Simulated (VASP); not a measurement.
# CaGdS2 (P4/mmm) in VASP: a series of runs

Runs on CaGdS2. Level: PBEsol. Tasks: single point.

Program: VASP 6.6.1. These are calculated values, not measurements. Logs are shortened: lines on timing, memory, paths and dates and some standing lists are left out, and cuts for length are marked.

### 1 The cell of the first run

It takes space group P4/mmm (No. 123, tetragonal). Conventional cell: a = 3.930 Å, b = 3.930 Å, c = 5.566 Å, α = 90.00°, β = 90.00°, γ = 90.00°. Ca (site symmetry 4/mmm) has 6 S at 2.78 Å within 3.7 Å. Within 3.7 Å of Gd (site symmetry 4/mmm) lie 6 S at 2.78 Å. Within 3.7 Å of S (site symmetry 4/mmm) lie 4 Gd at 2.78 Å and 2 Ca at 2.78 Å. S (site symmetry 4/mmm) has 4 Ca at 2.78 Å and 2 Gd at 2.78 Å within 3.7 Å.

### 2 Single point, PBEsol, collinear spin, ferromagnetic start

File INCAR:

```
PREC = Accurate
ENCUT = 520
EDIFF = 1E-7
ISMEAR = 0
SIGMA = 0.05
LREAL = False
LASPH = True
NELM = 150
ALGO = Normal
ISIF = 2
LWAVE = False
LCHARG = True
ISPIN = 2
MAGMOM = 0 7.4 0 0
LORBIT = 11
LMAXMIX = 6
GGA = PS
LELF = True
LVHAR = True
NBANDS = 32
```

File KPOINTS:

```
regular mesh
0
Gamma
  8 8 6
```

File POSCAR:

```
CaGdS2
1.0
    3.9302981329      0.0000000000      0.0000000000
    0.0000000000      3.9302981329      0.0000000000
    0.0000000000      0.0000000000      5.5664264640
Ca Gd S
1 1 2
Direct
    0.0000000000      0.0000000000      0.0000000000
    0.5000000000      0.5000000000      0.5000000000
    0.0000000000      0.0000000000      0.5000000000
    0.5000000000      0.5000000000      0.0000000000
```

Potentials or basis: VASP PAW PBE potentials, release 64 (Ca_sv, Gd, S).

Run with:

```console
> cat potpaw_PBE.64/Ca_sv/POTCAR potpaw_PBE.64/Gd/POTCAR potpaw_PBE.64/S/POTCAR > POTCAR
> mpirun -np 1 vasp_std > vasp.out
```

OUTCAR:

```text
PREC = Accurate
   ENCUT = 520
   EDIFF = 1E-7
   ISMEAR = 0
   LREAL = False
   LASPH = True
   NELM = 150
   ISIF = 2
   ISPIN = 2
   LORBIT = 11
   GGA = PS

 ion  position               nearest neighbor table
   1  0.000  0.000  0.000-   4 2.78   4 2.78   4 2.78   4 2.78   3 2.78   3 2.78
   2  0.500  0.500  0.500-   3 2.78   3 2.78   3 2.78   3 2.78   4 2.78   4 2.78
   3  0.000  0.000  0.500-   2 2.78   2 2.78   2 2.78   2 2.78   1 2.78   1 2.78
   4  0.500  0.500  0.000-   1 2.78   1 2.78   1 2.78   1 2.78   2 2.78   2 2.78

  LATTYP: Found a simple tetragonal cell.
 ALAT       =     3.9302981329
 C/A-ratio  =     1.4162860617

  Lattice vectors:

 A1 = (   3.9302981329,   0.0000000000,   0.0000000000)
 A2 = (   0.0000000000,   3.9302981329,   0.0000000000)
 A3 = (   0.0000000000,   0.0000000000,   5.5664264640)

Analysis of symmetry for initial positions (statically):
=====================================================================
 Subroutine PRICEL returns:
 Original cell was already a primitive cell.

 Routine SETGRP: Setting up the symmetry group for a
 simple tetragonal supercell.

 Subroutine GETGRP returns: Found 16 space group operations
 (whereof 16 operations were pure point group operations)
 out of a pool of 16 trial point group operations.

The static configuration has the point symmetry D_4h.

Analysis of symmetry for dynamics (positions and initial velocities):
=====================================================================
 Subroutine PRICEL returns:
 Original cell was already a primitive cell.

 Routine SETGRP: Setting up the symmetry group for a
 simple tetragonal supercell.

 Subroutine GETGRP returns: Found 16 space group operations
 (whereof 16 operations were pure point group operations)
 out of a pool of 16 trial point group operations.

The dynamic configuration has the point symmetry D_4h.

Analysis of structural, dynamic, and magnetic symmetry:
=====================================================================
 Subroutine PRICEL returns:
 Original cell was already a primitive cell.

 Routine SETGRP: Setting up the symmetry group for a
 simple tetragonal supercell.

 Subroutine GETGRP returns: Found 16 space group operations
 (whereof 16 operations were pure point group operations)
 out of a pool of 16 trial point group operations.

The overall configuration has the point symmetry D_4h.

 Subroutine INISYM returns: Found 16 space group operations
 (whereof 16 operations are pure point group operations),
 and found     1 'primitive' translations

[... 129 lines left out ...]
 spin polarized calculation
 Gauss-broadening in eV      SIGMA  =   0.05
  energy-cutoff  :      520.00
  volume of cell :       85.99
 maximum number of plane-waves:      2348
 NGX is ok and might be reduce to    30
   NGX = 15   NGY = 15   NGZ = 21

 number of electron      40.0000010 magnetization       6.8381011

 Free energy of the ion-electron system (eV)
  ---------------------------------------------------
  ext. energy  EPLUGINS =         0.00000000
  ---------------------------------------------------
  free energy    TOTEN  =       -31.60909257 eV

  energy without entropy =      -31.60557252  energy(sigma->0) =      -31.60733255

 E-fermi :   5.8760     XC(G=0): -10.4006

 val. band max:        5.8745730610   @ k =   0.2500   0.1250   0.0000
 cond. band min:       5.8829546139   @ k =   0.2500   0.1250   0.1667
 fundamental gap:      0.0083815529
 Fermi energy:         5.8759738103

 spin component 1

 k-point     1 :       0.0000    0.0000    0.0000
  band No.  band energies     occupation
      1     -39.5609      1.00000
      2     -35.1621      1.00000
      3     -17.1579      1.00000
      4     -16.9896      1.00000
      5     -16.9896      1.00000
      6     -16.3299      1.00000
[... 829 lines left out ...]
     31       9.8952      0.00000
     32      10.3567      0.00000

 [... further k-points ...]

 spin component 2

 k-point     1 :       0.0000    0.0000    0.0000
  band No.  band energies     occupation
      1     -36.5246      1.00000
      2     -35.1658      1.00000
      3     -16.3683      1.00000
      4     -16.3008      1.00000
      5     -16.3008      1.00000
      6     -14.9977      1.00000
[... 829 lines left out ...]
     31      10.1704      0.00000
     32      10.5345      0.00000

 [... further k-points ...]

------------------------ aborting loop because EDIFF is reached ----------------------------------------

  FORCE on cell =-STRESS in cart. coord.  units (eV):
  Direction    XX          YY          ZZ          XY          YZ          ZX
  --------------------------------------------------------------------------------------
  -------------------------------------------------------------------------------------
  Total        0.0790273      0.0790273      0.0711635      0.0000000      0.0000000      0.0000000
  in kB        1.4725171      1.4725171      1.3259898      0.0000000      0.0000000      0.0000000
  external PRESSURE =       1.4236746 kB  Pullay stress =       0.0000000 kB

 VOLUME and BASIS-vectors are now :
 -----------------------------------------------------------------------------
  energy-cutoff  :      520.00
  volume of cell :       85.99
      direct lattice vectors                 reciprocal lattice vectors
     3.930298133  0.000000000  0.000000000     0.254433625  0.000000000  0.000000000
     0.000000000  3.930298133  0.000000000     0.000000000  0.254433625  0.000000000
     0.000000000  0.000000000  5.566426464     0.000000000  0.000000000  0.179648470

 POSITION                                       TOTAL-FORCE (eV/Angst)
 -----------------------------------------------------------------------------------
      0.00000      0.00000      0.00000         0.000000      0.000000      0.000000
      1.96515      1.96515      2.78321         0.000000      0.000000      0.000000
      0.00000      0.00000      2.78321         0.000000      0.000000      0.000000
      1.96515      1.96515      0.00000         0.000000      0.000000      0.000000
 -----------------------------------------------------------------------------------
    total drift:                                0.000000      0.000000      0.000000

  FREE ENERGIE OF THE ION-ELECTRON SYSTEM (eV)
  ---------------------------------------------------
  free  energy   TOTEN  =       -31.6090925719 eV

  energy  without entropy=      -31.6055725225  energy(sigma->0) =      -31.60733255

 total charge

# of ion       s       p       d       f       tot
--------------------------------------------------
    1        2.033   5.857   0.317   0.000   8.206
    2        2.017   5.601   0.527   7.089  15.234
    3        1.310   2.446   0.000   0.000   3.756
    4        1.310   2.457   0.000   0.000   3.767
--------------------------------------------------
tot          6.670  16.360   0.844   7.089  30.964

 magnetization (x)

# of ion       s       p       d       f       tot
--------------------------------------------------
    1       -0.000  -0.000  -0.004   0.000  -0.004
    2       -0.006  -0.071   0.048   6.701   6.673
    3       -0.003  -0.015   0.000   0.000  -0.018
    4       -0.001  -0.007   0.000   0.000  -0.009
--------------------------------------------------
tot         -0.010  -0.094   0.045   6.701   6.642
```

stdout:

```text
POSCAR found type information on POSCAR CaGdS
 POSCAR found :  3 types and       4 ions
 scaLAPACK will be used
 -----------------------------------------------------------------------------
|                                                                             |
|                                                                             |
|     You enforced a specific xc type in the INCAR file but a different       |
|     I HOPE YOU KNOW WHAT YOU ARE DOING!                                     |
|                                                                             |
 -----------------------------------------------------------------------------

 LDA part: xc-table for (Slater+PW92), standard interpolation
 POSCAR, INCAR and KPOINTS ok, starting setup
 FFT: planning ... GRIDC
 FFT: planning ... GRID_SOFT
 FFT: planning ... GRID
 WAVECAR not read
 entering main loop
```

Run time: 4.7 min. Hardware: 1 thread of AMD EPYC 9R45 (Zen 5), shared host; peak memory 0.39 GiB.

Results:

```yaml
Free_energy: -31.6091 eV
Pressure: 0.1 GPa
Net_moment: 6.84 μB per cell
Site_moments: Ca -0.00; Gd +6.67; S -0.02, -0.01 μB
Valence_electrons_inside_the_program's_atomic_spheres: Ca 8.21; Gd 15.23; S 3.76, 3.77
```

Caveat: the PAW data sets were made with another functional, which shifts forces and pressure a little; spin-orbit coupling is left out, which moves the levels of the heavy elements; a cell with one magnetic atom can't hold antiferromagnetic order, which such compounds often take; semilocal functionals describe open f shells poorly, which spoils levels, moments and volumes. With open d or f shells a metallic result of PBEsol can be an artefact of self-interaction; +U or a hybrid may open a gap.

[end of part 1 of 2]
